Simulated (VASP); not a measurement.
# Gap, carriers and strain in MoS2, part 6 of 11

Aim: the gap of MoS2, the masses at its band edges and their response to strain. The start is a computed cell from the Materials Project.

VASP 6.6.1, plane waves and PAW; the level of theory is named at each step.

So far, least gap on mesh and path (eV): step 3 (bands on a dense mesh, PBEsol) 1.55; step 5 (bands with spin-orbit coupling, PBEsol, spin-orbit coupling) 1.54; step 8 (bands on the mesh of the strain series, PBEsol) 1.55.

## 9. Strained cell, atoms relaxed, strain hydrostatic -0.5 %

Level of this step: PBEsol; plane waves and PAW (Mo_sv, S) (VASP).

Strain can move atoms inside the cell where symmetry leaves them free, so a relaxation comes before the gap is read.

Input file INCAR:

```
SYSTEM = MoS2
PREC = Accurate
ENCUT = 400
EDIFF = 1E-06
NELM = 100
ISMEAR = 0
SIGMA = 0.02
LREAL = .FALSE.
ALGO = Normal
GGA = PS
NBANDS = 19
LASPH = .TRUE.
LORBIT = 11
LWAVE = .FALSE.
LCHARG = .FALSE.
KPAR = 4
IBRION = 2
NSW = 30
ISIF = 2
EDIFFG = -0.003
```

Input file POSCAR:

```
MoS2
1.0
    3.1682053680      0.0000000000      0.0000000000
   -1.5841026840      2.7437463330      0.0000000000
    0.0000000000      0.0000000000     17.2479270000
Mo S
1 2
Direct
    0.0000000000      0.0000000000      0.0000000000
    0.3333333330      0.6666666670      0.0890605251
    0.3333333330      0.6666666670      0.9109394749
```

Input file KPOINTS:

```
Automatic mesh
0
Gamma
10 10 2
0 0 0
```

The projector-augmented-wave data sets are Mo_sv and S (PBE family, release 64).

Started as:

```console
$ mpirun -np 4 vasp_std
```

Output:

```text
[... set-up lines as in an earlier step ...]
 entering main loop
       N       E                     dE             d eps       ncg     rms          rms(c)
DAV:   1     0.129786496154E+03    0.12979E+03   -0.11420E+04  1448   0.944E+02
DAV:   2    -0.166297301704E+02   -0.14642E+03   -0.14401E+03  1445   0.235E+02
DAV:   3    -0.247802115758E+02   -0.81505E+01   -0.80948E+01  1398   0.493E+01
DAV:   4    -0.248976511881E+02   -0.11744E+00   -0.11723E+00  1428   0.631E+00
DAV:   5    -0.249000620756E+02   -0.24109E-02   -0.24107E-02  1365   0.845E-01    0.259E+01
DAV:   6    -0.237759909083E+02    0.11241E+01   -0.10330E+01  1141   0.201E+01    0.890E+00
DAV:   7    -0.235971416000E+02    0.17885E+00   -0.46561E+00  1153   0.125E+01    0.605E+00
DAV:   8    -0.234162432898E+02    0.18090E+00   -0.91466E-01  1230   0.593E+00    0.161E+00
DAV:   9    -0.234166450822E+02   -0.40179E-03   -0.38706E-02  1350   0.117E+00    0.825E-01
DAV:  10    -0.234131949212E+02    0.34502E-02   -0.18937E-02  1187   0.903E-01    0.131E-01
DAV:  11    -0.234129443051E+02    0.25062E-03   -0.80805E-04  1202   0.199E-01    0.556E-02
DAV:  12    -0.234128637581E+02    0.80547E-04   -0.23009E-04  1376   0.840E-02    0.309E-02
DAV:  13    -0.234127619592E+02    0.10180E-03   -0.25139E-04  1388   0.635E-02    0.573E-02
DAV:  14    -0.234128684495E+02   -0.10649E-03   -0.77233E-05  1354   0.452E-02    0.147E-02
DAV:  15    -0.234129104558E+02   -0.42006E-04   -0.97739E-06  1258   0.178E-02    0.798E-03
DAV:  16    -0.234129411109E+02   -0.30655E-04   -0.18549E-05  1323   0.172E-02    0.549E-03
DAV:  17    -0.234129962193E+02   -0.55108E-04   -0.53609E-06  1153   0.126E-02    0.365E-03
DAV:  18    -0.234130221991E+02   -0.25980E-04   -0.80703E-07  1046   0.394E-03    0.375E-03
DAV:  19    -0.234130394219E+02   -0.17223E-04   -0.11592E-06  1052   0.455E-03    0.108E-03
DAV:  20    -0.234130487552E+02   -0.93333E-05   -0.56728E-07  1023   0.206E-03    0.809E-04
DAV:  21    -0.234130505755E+02   -0.18203E-05   -0.83751E-08   891   0.802E-04    0.457E-04
DAV:  22    -0.234130511204E+02   -0.54494E-06   -0.21471E-08   735   0.473E-04
   1 F= -.23413051E+02 E0= -.23413051E+02  d E =-.234131E+02
 curvature:   0.00 expect dE= 0.000E+00 dE for cont linesearch  0.000E+00
 trial: gam= 0.00000 g(F)=  0.631E-02 g(S)=  0.000E+00 ort = 0.000E+00 (trialstep = 0.100E+01)
 search vector abs. value=  0.631E-02
 bond charge predicted
       N       E                     dE             d eps       ncg     rms          rms(c)
DAV:   1    -0.234152546034E+02   -0.22040E-02   -0.32359E-01  1064   0.260E+00    0.569E-01
DAV:   2    -0.234163769416E+02   -0.11223E-02   -0.15109E-02  1228   0.658E-01    0.295E-01
DAV:   3    -0.234163562217E+02    0.20720E-04   -0.36778E-04  1261   0.128E-01    0.159E-01
DAV:   4    -0.234163580244E+02   -0.18028E-05   -0.26505E-04  1166   0.882E-02    0.434E-02
DAV:   5    -0.234163416326E+02    0.16392E-04   -0.11404E-04  1148   0.613E-02    0.150E-02
DAV:   6    -0.234163402289E+02    0.14037E-05   -0.60886E-06  1274   0.158E-02    0.798E-03
DAV:   7    -0.234163400481E+02    0.18081E-06   -0.97988E-07   743   0.538E-03
   2 F= -.23416340E+02 E0= -.23416340E+02  d E =-.328893E-02
 trial-energy change:   -0.003289  1 .order   -0.003309   -0.006306   -0.000311
 step:   1.0530(harm=  1.0519)  dis= 0.01299  next Energy=   -23.416348 (dE=-0.330E-02)
 bond charge predicted
       N       E                     dE             d eps       ncg     rms          rms(c)
DAV:   1    -0.234163456306E+02   -0.54017E-05   -0.92772E-04  1112   0.138E-01    0.313E-02
DAV:   2    -0.234163487021E+02   -0.30716E-05   -0.43991E-05  1233   0.356E-02    0.157E-02
DAV:   3    -0.234163486109E+02    0.91255E-07   -0.11835E-06   869   0.733E-03
   3 F= -.23416349E+02 E0= -.23416349E+02  d E =-.329749E-02
 curvature:  -0.53 expect dE=-0.319E-08 dE for cont linesearch -0.319E-08
 trial: gam=-0.00098 g(F)=  0.606E-08 g(S)=  0.000E+00 ort = 0.618E-05 (trialstep = 0.101E+01)
 search vector abs. value=  0.100E-09
 reached required accuracy - stopping structural energy minimisation
```

Run time: 38 s. Hardware: 4 MPI ranks of AMD EPYC 7R43, shared host; peak memory 0.98 GiB; 2.5 min of CPU time.

Parts of OUTCAR (step 9):

```text
   ENCUT  =  400.0 eV  29.40 Ry    5.42 a.u.   5.17  5.17 28.13*2*pi/ulx,y,z

   NELECT =      26.0000    total number of electrons

 E-fermi :  -1.2881

 k-point     1 :       0.0000    0.0000    0.0000
  band No.  band energies     occupation
    ...
      9      -4.0980      2.00000
     10      -3.1831      2.00000
     11      -2.9518      2.00000
     12      -2.9518      2.00000
     13      -1.4050      2.00000
     14       1.4016      0.00000
     15       1.4016      0.00000
     16       1.6990      0.00000
     17       1.6990      0.00000
     18       4.0222      0.00000
    ...

  Total       -0.8964633     -0.8964633     -0.1121679      0.0000000      0.0000000      0.0000000
  in kB       -9.5796337     -9.5796337     -1.1986296      0.0000000      0.0000000      0.0000000
  external PRESSURE =      -6.7859657 kB  Pullay stress =       0.0000000 kB

 POSITION                                       TOTAL-FORCE (eV/Angst)
 -----------------------------------------------------------------------------------
      0.00000      0.00000      0.00000        -0.000000     -0.000000      0.000000
     -0.00000      1.82916      1.54910         0.000000      0.000000      0.000251
     -0.00000      1.82916     15.69883         0.000000     -0.000000     -0.000251
 -----------------------------------------------------------------------------------
    total drift:                                0.000002     -0.000001     -0.000000

  FREE ENERGIE OF THE ION-ELECTRON SYSTEM (eV)
  ---------------------------------------------------
  free  energy   TOTEN  =       -23.4163486109 eV

  energy  without entropy=      -23.4163486109  energy(sigma->0) =      -23.41634861

[... 4 parts as in an earlier step ...]

[... 13 further parts left out ...]
```

CONTCAR:

```
MoS2
   1.00000000000000
     3.1682053680000002    0.0000000000000000    0.0000000000000000
    -1.5841026840000001    2.7437463329999998    0.0000000000000000
     0.0000000000000000    0.0000000000000000   17.2479270000000007
  Mo              S
     1     2
Direct
     0.0000000000000000    0.0000000000000000    0.0000000000000000
     0.3333333329999988    0.6666666670000012    0.0898134831002747
     0.3333333329999988    0.6666666670000012    0.9101865168997253
```

Step by step:

| step | energy less that of the first step (eV) | largest force (eV/Å) |
| --- | --- | --- |
| 1 | 0.0000 | 0.2557 |
| 2 | -0.0033 | 0.0126 |
| 3 | -0.0033 | 0.0003 |

The atoms that moved most (Å):

| atom | dx | dy | dz | length |
| --- | --- | --- | --- | --- |
| S3 | 0.000 | 0.000 | -0.013 | 0.013 |
| S2 | 0.000 | 0.000 | 0.013 | 0.013 |

Final coordinates:

```cif
data_structure
_symmetry_space_group_name_H-M 'P 1'
_symmetry_Int_Tables_number 1
_cell_length_a 3.1682
_cell_length_b 3.1682
_cell_length_c 17.2479
_cell_angle_alpha 90.000
_cell_angle_beta 90.000
_cell_angle_gamma 120.000
_cell_volume 149.93
loop_
_atom_site_label
_atom_site_type_symbol
_atom_site_fract_x
_atom_site_fract_y
_atom_site_fract_z
_atom_site_occupancy
Mo1 Mo 0.00000 0.00000 0.00000 1
S2 S 0.33333 0.66667 0.08981 1
S3 S 0.33333 0.66667 0.91019 1
```

Numbers from this step:

```
SCF cycles                     : 32
bands                          : 19
free energy (TOTEN)            : -23.42 eV
Fermi energy                   : -1.288 eV
pressure                       : -0.6786 GPa
valence top at k               : 0, 0, 0.5
conduction bottom at k         : 0.3, 0.3, 0
least direct gap at k          : 0.3, 0.3, 0
gap on the k-mesh              : 1.817 eV
least direct gap on the k-mesh : 1.978 eV
```

The relaxation ends 1.1 meV an atom lower, with a largest force of 2.5e-4 eV/Å.

## 10. Bands of the strained cell, strain hydrostatic -0.5 %

The gap is read at the strained, relaxed geometry.

Edit INCAR of step 9 so:

```diff
@@ -10,3 +10,3 @@
 GGA = PS
-NBANDS = 19
+NBANDS = 26
 LASPH = .TRUE.
@@ -16,5 +16,2 @@
 KPAR = 4
-IBRION = 2
-NSW = 30
 ISIF = 2
-EDIFFG = -0.003
```

Input file POSCAR:

```
MoS2
1.0
    3.1682053680      0.0000000000      0.0000000000
   -1.5841026840      2.7437463330      0.0000000000
    0.0000000000      0.0000000000     17.2479270000
Mo S
1 2
Direct
    0.0000000000      0.0000000000      0.0000000000
    0.3333333330      0.6666666670      0.0898134831
    0.3333333330      0.6666666670      0.9101865169
```

KPOINTS is that of step 9.

Input file KPOINTS_OPT:

```
Line mode
16
Line-mode
Reciprocal
  0.00000000   0.00000000   0.00000000 GAMMA
  0.50000000   0.00000000   0.00000000 M

  0.50000000   0.00000000   0.00000000 M
  0.33333333   0.33333333   0.00000000 K

  0.33333333   0.33333333   0.00000000 K
  0.00000000   0.00000000   0.00000000 GAMMA

  0.00000000   0.00000000   0.00000000 GAMMA
  0.00000000   0.00000000   0.50000000 A

  0.00000000   0.00000000   0.50000000 A
  0.50000000   0.00000000   0.50000000 L

  0.50000000   0.00000000   0.50000000 L
  0.33333333   0.33333333   0.50000000 H

  0.33333333   0.33333333   0.50000000 H
  0.00000000   0.00000000   0.50000000 A

  0.50000000   0.00000000   0.50000000 L
  0.50000000   0.00000000   0.00000000 M

  0.33333333   0.33333333   0.00000000 K
  0.33333333   0.33333333   0.50000000 H
```

Started as:

```console
$ mpirun -np 4 vasp_std
```

Output:

```text
[... set-up lines as in an earlier step ...]
 entering main loop
       N       E                     dE             d eps       ncg     rms          rms(c)
DAV:   1     0.116904088964E+03    0.11690E+03   -0.10963E+04  1856   0.688E+02
DAV:   2    -0.174029074199E+02   -0.13431E+03   -0.12882E+03  1892   0.186E+02
DAV:   3    -0.247801141035E+02   -0.73772E+01   -0.73005E+01  1774   0.374E+01
DAV:   4    -0.249114037464E+02   -0.13129E+00   -0.13120E+00  1936   0.544E+00
DAV:   5    -0.249143653923E+02   -0.29616E-02   -0.29611E-02  1870   0.768E-01    0.254E+01
DAV:   6    -0.237957217482E+02    0.11186E+01   -0.85659E+00  1532   0.148E+01    0.860E+00
DAV:   7    -0.236192795755E+02    0.17644E+00   -0.40730E+00  1518   0.943E+00    0.612E+00
DAV:   8    -0.234210103919E+02    0.19827E+00   -0.89954E-01  1688   0.459E+00    0.140E+00
DAV:   9    -0.234182768272E+02    0.27336E-02   -0.30742E-02  1878   0.839E-01    0.766E-01
DAV:  10    -0.234163776491E+02    0.18992E-02   -0.60611E-03  1776   0.425E-01    0.157E-01
DAV:  11    -0.234161446821E+02    0.23297E-03   -0.51840E-04  1748   0.100E-01    0.679E-02
DAV:  12    -0.234161666657E+02   -0.21984E-04   -0.12149E-04  1666   0.478E-02    0.364E-02
DAV:  13    -0.234160673056E+02    0.99360E-04   -0.20810E-04  1656   0.573E-02    0.191E-02
DAV:  14    -0.234161523300E+02   -0.85024E-04   -0.37778E-05  1636   0.277E-02    0.123E-02
DAV:  15    -0.234162192067E+02   -0.66877E-04   -0.14147E-05  1558   0.149E-02    0.129E-02
DAV:  16    -0.234162524833E+02   -0.33277E-04   -0.14657E-06  1566   0.602E-03    0.291E-03
DAV:  17    -0.234162852489E+02   -0.32766E-04   -0.27586E-06  1554   0.498E-03    0.670E-03
DAV:  18    -0.234163208141E+02   -0.35565E-04   -0.84157E-07  1442   0.268E-03    0.259E-03
DAV:  19    -0.234163438708E+02   -0.23057E-04   -0.10207E-06  1366   0.266E-03    0.138E-03
DAV:  20    -0.234163466341E+02   -0.27632E-05   -0.72827E-08  1284   0.108E-03    0.437E-04
DAV:  21    -0.234163488192E+02   -0.21852E-05   -0.51383E-08  1252   0.658E-04    0.243E-04
DAV:  22    -0.234163490294E+02   -0.21012E-06   -0.24438E-09  1194   0.175E-04
   1 F= -.23416349E+02 E0= -.23416349E+02  d E =-.994160E-65
 Start KPOINTS_OPT (optional k-point list driver)
k-point batch [1-28\144]
       N       E                     dE             ncg
DAV:   1    -0.883288887361E+04   -0.25757E+05     1832
DAV:   2    -0.126193996231E+05   -0.37865E+04     1908
DAV:   3    -0.128212827425E+05   -0.20188E+03     1766
DAV:   4    -0.128246210522E+05   -0.33383E+01     1960
DAV:   5    -0.128246919656E+05   -0.70913E-01     1808
DAV:   6    -0.128246947209E+05   -0.27553E-02     2056
DAV:   7    -0.128246947977E+05   -0.76811E-04     1796
DAV:   8    -0.128246948016E+05   -0.39362E-05     1598
DAV:   9    -0.128246948018E+05   -0.19540E-06     1188
[...]
k-point batch [141-144\144]
       N       E                     dE             ncg
DAV:   1     0.204777780149E+05   -0.51269E+04      264
DAV:   2     0.199753119598E+05   -0.50247E+03      292
DAV:   3     0.199556712146E+05   -0.19641E+02      268
DAV:   4     0.199553670866E+05   -0.30413E+00      296
DAV:   5     0.199553614518E+05   -0.56349E-02      288
DAV:   6     0.199553612659E+05   -0.18582E-03      304
DAV:   7     0.199553612592E+05   -0.66927E-05      280
DAV:   8     0.199553612590E+05   -0.21442E-06      232
```

Run time: 87 s. Hardware: 4 MPI ranks; peak memory 1.1 GiB.

From OUTCAR (step 10):

```text
   NELECT =      26.0000    total number of electrons

 E-fermi :  -1.1666

 k-point     1 :       0.0000    0.0000    0.0000
  band No.  band energies     occupation
    ...
      9      -4.0968      2.00000
     10      -3.1819      2.00000
     11      -2.9507      2.00000
     12      -2.9507      2.00000
     13      -1.4038      2.00000
     14       1.4029      0.00000
     15       1.4029      0.00000
     16       1.7003      0.00000
     17       1.7003      0.00000
     18       4.0394      0.00000
    ...

  Total       -0.8941374     -0.8941374     -0.1116039      0.0000000      0.0000000      0.0000000
  in kB       -9.5547794     -9.5547794     -1.1926031      0.0000000      0.0000000      0.0000000
  external PRESSURE =      -6.7673873 kB  Pullay stress =       0.0000000 kB

 POSITION                                       TOTAL-FORCE (eV/Angst)
 -----------------------------------------------------------------------------------
      0.00000      0.00000      0.00000         0.000000     -0.000000      0.000000
     -0.00000      1.82916      1.54910        -0.000000      0.000000      0.000395
     -0.00000      1.82916     15.69883        -0.000000      0.000000     -0.000395
 -----------------------------------------------------------------------------------
    total drift:                                0.000001     -0.000001     -0.000000

  FREE ENERGIE OF THE ION-ELECTRON SYSTEM (eV)
  ---------------------------------------------------
  free  energy   TOTEN  =       -23.4163490294 eV

  energy  without entropy=      -23.4163490294  energy(sigma->0) =      -23.41634903

[... 8 parts as in an earlier step ...]

[... 9 further parts left out ...]
```

This step gave:

* SCF cycles: 22
* bands: 26
* Fermi energy: -1.167 eV
* pressure: -0.6767 GPa
* least gap on mesh and path: 1.668 eV
* least direct gap on mesh and path: 1.708 eV
* conduction bottom at k: 0.3333, 0.3333, 0
* least direct gap at k: 0.3333, 0.3333, 0

The electronic bands at the labelled points (eV, zero at the valence-band top; v1 is the highest filled band, c1 the lowest empty one):

| point | v4 | v3 | v2 | v1 | c1 | c2 | c3 | c4 |
| --- | --- | --- | --- | --- | --- | --- | --- | --- |
| Γ | -1.78 | -1.55 | -1.55 | 0.00 | 2.81 | 2.81 | 3.10 | 3.10 |
| 0.47 of the way | -2.46 | -1.93 | -1.25 | -0.65 | 2.22 | 2.46 | 2.86 | 3.79 |
| M | -3.24 | -1.87 | -0.98 | -0.66 | 2.28 | 2.81 | 3.92 | 4.42 |
| 0.47 of the way | -3.20 | -2.27 | -1.87 | -0.37 | 2.20 | 3.06 | 3.62 | 4.43 |
| K | -3.61 | -2.91 | -2.15 | -0.04 | 1.67 | 3.09 | 3.64 | 5.00 |
| 0.47 of the way | -3.32 | -2.08 | -1.08 | -0.84 | 1.97 | 2.55 | 2.77 | 4.37 |
| Γ | -1.78 | -1.55 | -1.55 | 0.00 | 2.81 | 2.81 | 3.10 | 3.10 |
| 0.47 of the way | -1.78 | -1.55 | -1.55 | 0.00 | 2.81 | 2.81 | 3.10 | 3.10 |
| A | -1.78 | -1.55 | -1.55 | 0.00 | 2.81 | 2.81 | 3.10 | 3.10 |
| 0.53 of the way | -2.63 | -1.74 | -1.38 | -0.83 | 2.23 | 2.37 | 3.05 | 3.95 |
| L | -3.24 | -1.87 | -0.98 | -0.66 | 2.28 | 2.81 | 3.92 | 4.42 |
| 0.53 of the way | -3.17 | -2.52 | -1.90 | -0.33 | 2.13 | 3.16 | 3.50 | 4.54 |
| H | -3.61 | -2.91 | -2.15 | -0.04 | 1.67 | 3.09 | 3.64 | 5.00 |
| 0.53 of the way | -3.15 | -1.99 | -0.98 | -0.77 | 1.99 | 2.51 | 2.64 | 4.18 |
| A | -1.78 | -1.55 | -1.55 | 0.00 | 2.81 | 2.81 | 3.10 | 3.10 |
| jump to L | -3.24 | -1.87 | -0.98 | -0.66 | 2.28 | 2.81 | 3.92 | 4.42 |
| 0.47 of the way | -3.24 | -1.87 | -0.98 | -0.66 | 2.28 | 2.81 | 3.92 | 4.42 |
| M | -3.24 | -1.87 | -0.98 | -0.66 | 2.28 | 2.81 | 3.92 | 4.42 |
| jump to K | -3.61 | -2.91 | -2.15 | -0.04 | 1.67 | 3.09 | 3.64 | 5.00 |
| 0.47 of the way | -3.61 | -2.91 | -2.15 | -0.04 | 1.67 | 3.09 | 3.64 | 5.00 |
| H | -3.61 | -2.91 | -2.15 | -0.04 | 1.67 | 3.09 | 3.64 | 5.00 |

Of the projections kept (Mo, S), the largest for each band there; the rest of the weight can lie on other orbitals:

| point | v4 | v3 | v2 | v1 | c1 | c2 | c3 | c4 |
| --- | --- | --- | --- | --- | --- | --- | --- | --- |
| Γ | S 0.94 | Mo 0.63 | Mo 0.63 | Mo 0.80 | S 0.52 | S 0.52 | S 0.61 | S 0.61 |
| M | Mo 0.57 | S 0.73 | S 0.83 | Mo 0.68 | Mo 0.96 | Mo 0.91 | Mo 0.64 | Mo 0.60 |
| K | S 0.64 | S 0.88 | S 0.62 | Mo 0.84 | Mo 0.92 | Mo 0.78 | Mo 0.80 | Mo 0.70 |
| Γ | S 0.94 | Mo 0.63 | Mo 0.63 | Mo 0.80 | S 0.52 | S 0.52 | S 0.61 | S 0.61 |
| A | S 0.94 | Mo 0.63 | Mo 0.63 | Mo 0.80 | S 0.52 | S 0.52 | S 0.61 | S 0.61 |
| L | Mo 0.57 | S 0.73 | S 0.83 | Mo 0.68 | Mo 0.96 | Mo 0.91 | Mo 0.64 | Mo 0.60 |

For the least gap on mesh and path, step 8 gave 1.55 eV; this run, with strain hydrostatic -0.5 %, gives 1.67 eV.

[end of part 6 of 11]

[Lines on the potential files, build, host, timing and source positions are cut from VASP's logs without a mark.]

[Logs are printed without paths, hosts, clocks, repeated set-up lines and the standing remarks that a program may print on its own settings, such as how far it seeks lower states.]

[Hosts, paths, dates, database ids (printed as entryN), source tags and the programs' standing remarks are cut or masked in the printed files.]

[In band tables of VASP the shares of atoms and orbitals are scaled to a sum of 1 inside the atoms' spheres.]
